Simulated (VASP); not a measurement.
# TcIr (P-6m2) in VASP: further runs, part 2 of 2

VASP 6.6.1.

**3. Single point, r2SCAN**

File POSCAR:

```
TcIr
1.0
    2.7399060000      0.0000000000      0.0000000000
   -1.3699530000      2.3728280000      0.0000000000
    0.0000000000      0.0000000000      4.3554610000
Tc Ir
1 1
Direct
    0.3333333333      0.6666666667      0.0000000000
    0.6666666667      0.3333333333      0.5000000000
```

File INCAR.step1:

```
ALGO = Normal
EDIFF = 1E-4
ENCUT = 520
GGA = PE
ISMEAR = 1
LASPH = T
LCHARG = F
LREAL = F
LWAVE = T
NBANDS = 18
NELM = 80
PREC = Accurate
SIGMA = 0.2
```

File INCAR.step2:

```
ALGO = Normal
EDIFF = 1E-6
ENCUT = 520
ISIF = 2
ISMEAR = 1
ISTART = 1
LASPH = T
LCHARG = T
LELF = T
LMIXTAU = T
LREAL = F
LVHAR = T
LWAVE = F
METAGGA = R2SCAN
NBANDS = 18
NELM = 80
PREC = Accurate
SIGMA = 0.2
```

File KPOINTS:

```
k-points
0
Gamma
  10 10 5
```

Potentials or basis: VASP PAW PBE potentials, release 64 (Tc_pv, Ir).

Run with:

```sh
> cat potpaw_PBE.64/Tc_pv/POTCAR potpaw_PBE.64/Ir/POTCAR > POTCAR
> cp INCAR.step1 INCAR
> mpirun -np 1 vasp_std > vasp.out
> cp INCAR.step2 INCAR
> mpirun -np 1 vasp_std > vasp.out
```

OUTCAR:

```text
EDIFF = 1E-6
   ENCUT = 520
   ISIF = 2
   ISMEAR = 1
   ISTART = 1
   LASPH = T
   LREAL = F
   METAGGA = R2SCAN
   NELM = 80
   PREC = Accurate

 ion  position               nearest neighbor table
   1  0.333  0.667  0.000-   2 2.69   2 2.69   2 2.69   2 2.69   2 2.69   2 2.69
   2  0.667  0.333  0.500-   1 2.69   1 2.69   1 2.69   1 2.69   1 2.69   1 2.69

  LATTYP: Found a hexagonal cell.
 ALAT       =     2.7399060000
 C/A-ratio  =     1.5896388416

  Lattice vectors:

 A1 = (   2.7399060000,   0.0000000000,   0.0000000000)
 A2 = (  -1.3699530000,   2.3728280000,   0.0000000000)
 A3 = (   0.0000000000,   0.0000000000,   4.3554610000)

Analysis of symmetry for initial positions (statically):
=====================================================================
 Subroutine PRICEL returns:
 Original cell was already a primitive cell.

 Routine SETGRP: Setting up the symmetry group for a
 hexagonal supercell.

 Subroutine GETGRP returns: Found 12 space group operations
 (whereof 12 operations were pure point group operations)
 out of a pool of 24 trial point group operations.

The static configuration has the point symmetry D_3h.

Analysis of symmetry for dynamics (positions and initial velocities):
=====================================================================
 Subroutine PRICEL returns:
 Original cell was already a primitive cell.

 Routine SETGRP: Setting up the symmetry group for a
 hexagonal supercell.

 Subroutine GETGRP returns: Found 12 space group operations
 (whereof 12 operations were pure point group operations)
 out of a pool of 24 trial point group operations.

The dynamic configuration has the point symmetry D_3h.

 Subroutine INISYM returns: Found 12 space group operations
 (whereof 12 operations are pure point group operations),
[... 97 lines left out ...]
   LREAL  =      F    real-space projection
[... 7 lines left out ...]
   TEBEG  =    0.0;   TEEND  =   0.0 temperature during run
   PSTRESS=    0.0 pullay stress
   NELECT =      22.0000    total number of electrons
   NUPDOWN=      -1.0000    fix difference up-down
   EMIN   =  10.00;   EMAX   =-10.00  energy-range for DOS
   EFERMI =   0.00;   METHOD = LEGACY
   ISMEAR =     1;   SIGMA  =   0.20  broadening in eV -4-tet -1-fermi 0-gaus
   EFERMI_NEDOS =   21; number of points for ismear=-14 and -15
   IALGO  =     38    algorithm
   IMIX   =      4    mixing-type and parameters
     AMIX     =   0.40;   BMIX     =  1.00
     AMIX_MAG =   1.60;   BMIX_MAG =  1.00
  volume/ion in A,a.u.               =      14.16        95.54
  Fermi-wavevector in a.u.,A,eV,Ry     =   1.505002  2.844041 30.817613  2.265031
  Thomas-Fermi vector in A             =   2.615908
   LORBIT       =      0    0 simple, 1 ext, 2 COOP (PROOUT), +10 PAW based schemes
   METAGGA = R2SCAN    functional components
   LHFCALC =     F    Hartree Fock is set to
   AEXX    =    0.0000 exact exchange contribution
   IVDW    =     0    specifies the selected vdW correction
   LEPSILON=     F    determine dielectric tensor
   LRPA    =     F    only Hartree local field effects (RPA)
 non-spin polarized calculation
 Methfessel and Paxton  Order N= 1 SIGMA  =   0.20
  energy-cutoff  :      520.00
  volume of cell :       28.32
 maximum number of plane-waves:       776
   NGX = 11   NGY = 11   NGZ = 17

 number of electron      21.9999999 magnetization

 Free energy of the ion-electron system (eV)
  ---------------------------------------------------
  ext. energy  EPLUGINS =         0.00000000
  ---------------------------------------------------
  free energy    TOTEN  =       -78.82253046 eV

  energy without entropy =      -78.82124297  energy(sigma->0) =      -78.82210129

 E-fermi :  11.6773     XC(G=0): -15.2700

 val. band max:       11.6480095664   @ k =   0.4000   0.1000   0.4000
 cond. band min:      11.7203018862   @ k =   0.3000  -0.0000   0.0000
 fundamental gap:      0.0722923199
 Fermi energy:        11.6773185057

 k-point     1 :       0.0000    0.0000    0.0000
  band No.  band energies     occupation
      1     -29.0184      2.00000
      2     -28.3428      2.00000
      3     -28.3428      2.00000
      4       1.3992      2.00000
      5       4.5376      2.00000
      6       8.0618      2.00000
[... 481 lines left out ...]
      5       5.1791      2.00000
      6       6.5133      2.00000
[... 10 lines left out ...]
     17      23.9338      0.00000
     18      24.5150      0.00000

 [... further k-points ...]
[... 5 lines left out ...]
  --------------------------------------------------------------------------------------
  -------------------------------------------------------------------------------------
  Total       -0.0633659     -0.0633659     -0.1389913      0.0000000      0.0000000      0.0000000
  in kB       -3.5853366     -3.5853360     -7.8643358      0.0000000      0.0000000      0.0000000
  external PRESSURE =      -5.0116695 kB  Pullay stress =       0.0000000 kB

 VOLUME and BASIS-vectors are now :
 -----------------------------------------------------------------------------
  energy-cutoff  :      520.00
  volume of cell :       28.32
      direct lattice vectors                 reciprocal lattice vectors
     2.739906000  0.000000000  0.000000000     0.364976025  0.210719024  0.000000000
    -1.369953000  2.372828000  0.000000000     0.000000000  0.421438048  0.000000000
     0.000000000  0.000000000  4.355461000     0.000000000  0.000000000  0.229596821

 POSITION                                       TOTAL-FORCE (eV/Angst)
 -----------------------------------------------------------------------------------
     -0.00000      1.58189      0.00000        -0.000000      0.000000      0.000000
      1.36995      0.79094      2.17773         0.000000      0.000000      0.000000
 -----------------------------------------------------------------------------------
    total drift:                               -0.000000     -0.000001     -0.000000

  FREE ENERGIE OF THE ION-ELECTRON SYSTEM (eV)
  ---------------------------------------------------
  free  energy   TOTEN  =       -78.8225304571 eV

  energy  without entropy=      -78.8212429687  energy(sigma->0) =      -78.82210129
```

OSZICAR.step1:

```text
N       E                     dE             d eps       ncg     rms          rms(c)
DAV:   1     0.222806529362E+03    0.22281E+03   -0.12505E+04  1512   0.127E+03
DAV:   2    -0.149432247935E+02   -0.23775E+03   -0.22898E+03  1534   0.365E+02
DAV:   3    -0.210917245459E+02   -0.61485E+01   -0.60993E+01  1828   0.711E+01
DAV:   4    -0.211526927417E+02   -0.60968E-01   -0.60946E-01  1704   0.681E+00
DAV:   5    -0.211538407638E+02   -0.11480E-02   -0.11480E-02  1752   0.987E-01    0.218E+01
DAV:   6    -0.201000148387E+02    0.10538E+01   -0.51626E+00  1916   0.217E+01    0.976E+00
DAV:   7    -0.203714206125E+02   -0.27141E+00   -0.93465E+00  1992   0.214E+01    0.632E+00
DAV:   8    -0.196588608675E+02    0.71256E+00   -0.36934E+00  1928   0.145E+01    0.626E-01
DAV:   9    -0.196547757556E+02    0.40851E-02   -0.43113E-02  1622   0.146E+00    0.295E-01
DAV:  10    -0.196526151652E+02    0.21606E-02   -0.21459E-03  1654   0.492E-01    0.794E-02
DAV:  11    -0.196525852298E+02    0.29935E-04   -0.20508E-04  1194   0.122E-01
   1 F= -.19652585E+02 E0= -.19652178E+02  d E =-.122317E-02
```

Run time: 43 s. Hardware: 1 thread of Intel Xeon Platinum 8375C at 2.90GHz (Ice Lake), shared host; peak memory 0.16 GiB.

Results:

| Property | Result |
| --- | --- |
| Free energy | -78.8225 eV |
| Pressure | -0.5 GPa |
| Band gap on the k mesh | zero (bands 11 and 12 overlap by 2.76 eV) |

Stress tensor (GPa, compression positive):
```
-0.36  0.00  0.00
 0.00 -0.36  0.00
 0.00  0.00 -0.79
```

Levels at points of the mesh, in eV from the Fermi level:
```tsv
k point	band 9	band 10	band 11	band 12	band 13	band 14
(0.00, 0.00, 0.00)	-1.90	-1.90	-1.66	-1.66	0.43	1.55
(0.50, 0.00, 0.00)	-2.49	-1.85	0.90	2.27	2.82	3.98
```

Caveat: the PAW data sets were made with another functional, which shifts forces and pressure a little; spin-orbit coupling is left out, which moves the levels of the heavy elements.

**4. Single point, r2SCAN**

POSCAR is that of step 3.

File INCAR.step1:

```
SYSTEM = TcIr
PREC = Accurate
ENCUT = 520
ISMEAR = 1
SIGMA = 0.1
LREAL = .FALSE.
LASPH = .TRUE.
NELM = 60
NBANDS = 18
GGA = PE
ALGO = Normal
EDIFF = 1E-4
LWAVE = .TRUE.
LCHARG = .FALSE.
```

File INCAR.step2:

```
SYSTEM = TcIr
PREC = Accurate
ENCUT = 520
EDIFF = 1E-7
ISMEAR = 1
SIGMA = 0.1
LREAL = .FALSE.
LASPH = .TRUE.
NELM = 60
ALGO = Normal
ISIF = 2
LWAVE = .FALSE.
LCHARG = .FALSE.
METAGGA = R2SCAN
LMIXTAU = .TRUE.
NBANDS = 18
ISTART = 1
```

File KPOINTS:

```
Automatic mesh
0
G
  10 10 5
  0 0 0
```

Potentials or basis: VASP PAW PBE potentials, release 64 (Tc_pv, Ir).

Run with:

```sh
> cat potpaw_PBE.64/Tc_pv/POTCAR potpaw_PBE.64/Ir/POTCAR > POTCAR
> cp INCAR.step1 INCAR
> mpirun -np 1 vasp_std > vasp.out
> cp INCAR.step2 INCAR
> mpirun -np 1 vasp_std > vasp.out
```

OUTCAR:

```text
SYSTEM = TcIr
   PREC = Accurate
   ENCUT = 520
   EDIFF = 1E-7
   ISMEAR = 1
   LREAL = .FALSE.
   LASPH = .TRUE.
   NELM = 60
   ISIF = 2
   METAGGA = R2SCAN
   ISTART = 1

 ion  position               nearest neighbor table
   1  0.333  0.667  0.000-   2 2.69   2 2.69   2 2.69   2 2.69   2 2.69   2 2.69
   2  0.667  0.333  0.500-   1 2.69   1 2.69   1 2.69   1 2.69   1 2.69   1 2.69

  LATTYP: Found a hexagonal cell.
 ALAT       =     2.7399060000
 C/A-ratio  =     1.5896388416

  Lattice vectors:

 A1 = (   2.7399060000,   0.0000000000,   0.0000000000)
[... 673 lines left out ...]
      5       5.1816      2.00000
      6       6.5140      2.00000
[... 10 lines left out ...]
     17      23.9336      0.00000
     18      24.5163      0.00000

 [... further k-points ...]
[... 5 lines left out ...]
  --------------------------------------------------------------------------------------
  -------------------------------------------------------------------------------------
  Total       -0.0441216     -0.0441216     -0.1830082     -0.0000000      0.0000000      0.0000000
  in kB       -2.4964664     -2.4964660    -10.3548830     -0.0000000      0.0000000      0.0000000
  external PRESSURE =      -5.1159385 kB  Pullay stress =       0.0000000 kB

 VOLUME and BASIS-vectors are now :
 -----------------------------------------------------------------------------
  energy-cutoff  :      520.00
  volume of cell :       28.32
      direct lattice vectors                 reciprocal lattice vectors
     2.739906000  0.000000000  0.000000000     0.364976025  0.210719024  0.000000000
    -1.369953000  2.372828000  0.000000000     0.000000000  0.421438048  0.000000000
     0.000000000  0.000000000  4.355461000     0.000000000  0.000000000  0.229596821

 POSITION                                       TOTAL-FORCE (eV/Angst)
 -----------------------------------------------------------------------------------
     -0.00000      1.58189      0.00000        -0.000000      0.000000      0.000000
      1.36995      0.79094      2.17773         0.000000     -0.000000      0.000000
 -----------------------------------------------------------------------------------
    total drift:                               -0.000000     -0.000001     -0.000000

  FREE ENERGIE OF THE ION-ELECTRON SYSTEM (eV)
  ---------------------------------------------------
  free  energy   TOTEN  =       -78.8219804699 eV

  energy  without entropy=      -78.8213304982  energy(sigma->0) =      -78.82176381
```

OSZICAR.step1:

```text
N       E                     dE             d eps       ncg     rms          rms(c)
DAV:   1     0.222808831921E+03    0.22281E+03   -0.12505E+04  1512   0.127E+03
DAV:   2    -0.149412391824E+02   -0.23775E+03   -0.22900E+03  1534   0.365E+02
DAV:   3    -0.210914998077E+02   -0.61503E+01   -0.61018E+01  1828   0.711E+01
DAV:   4    -0.211524213900E+02   -0.60922E-01   -0.60903E-01  1704   0.681E+00
DAV:   5    -0.211535694724E+02   -0.11481E-02   -0.11481E-02  1752   0.987E-01    0.218E+01
DAV:   6    -0.200937090643E+02    0.10599E+01   -0.51931E+00  1916   0.217E+01    0.973E+00
DAV:   7    -0.203675456091E+02   -0.27384E+00   -0.93181E+00  1992   0.213E+01    0.629E+00
DAV:   8    -0.196580022690E+02    0.70954E+00   -0.37348E+00  1928   0.145E+01    0.623E-01
DAV:   9    -0.196540884470E+02    0.39138E-02   -0.41623E-02  1620   0.148E+00    0.286E-01
DAV:  10    -0.196522869625E+02    0.18015E-02   -0.21591E-03  1656   0.503E-01    0.811E-02
DAV:  11    -0.196522576061E+02    0.29356E-04   -0.21431E-04  1168   0.126E-01
   1 F= -.19652258E+02 E0= -.19652107E+02  d E =-.453156E-03
```

Run time: 56 s. Hardware: 1 thread of Intel Xeon Platinum 8375C at 2.90GHz (Ice Lake), shared host; peak memory 0.16 GiB.

Results:

- Free energy: -78.8220 eV
- Pressure: -0.5 GPa
- Band gap on the k mesh: zero (bands 11 and 12 overlap by 2.77 eV)

Caveat: the PAW data sets were made with another functional, which shifts forces and pressure a little; spin-orbit coupling is left out, which moves the levels of the heavy elements.

**5. Overview**

| smearing | gap on the mesh (eV) | pressure (GPa) |
| --- | --- | --- |
| methfessel-paxton 0.3 eV | none | -0.5 |
| methfessel-paxton 0.2 eV | none | -0.5 |
| methfessel-paxton 0.1 eV | none | -0.5 |

Alike in all rows: task single point; level r2SCAN; potentials or basis VASP PAW PBE potentials, release 64 (Tc_pv, Ir); no spin polarisation; cell as given; k mesh 10 × 10 × 5; cutoff (eV) 520.

Caveats: the PAW data sets were made with another functional, which shifts forces and pressure a little; spin-orbit coupling is left out, which moves the levels of the heavy elements; so wide a smearing shifts energies and pressures (at least some runs).

Total energies depend on the potentials used, so only differences within one code and one set of settings carry meaning.
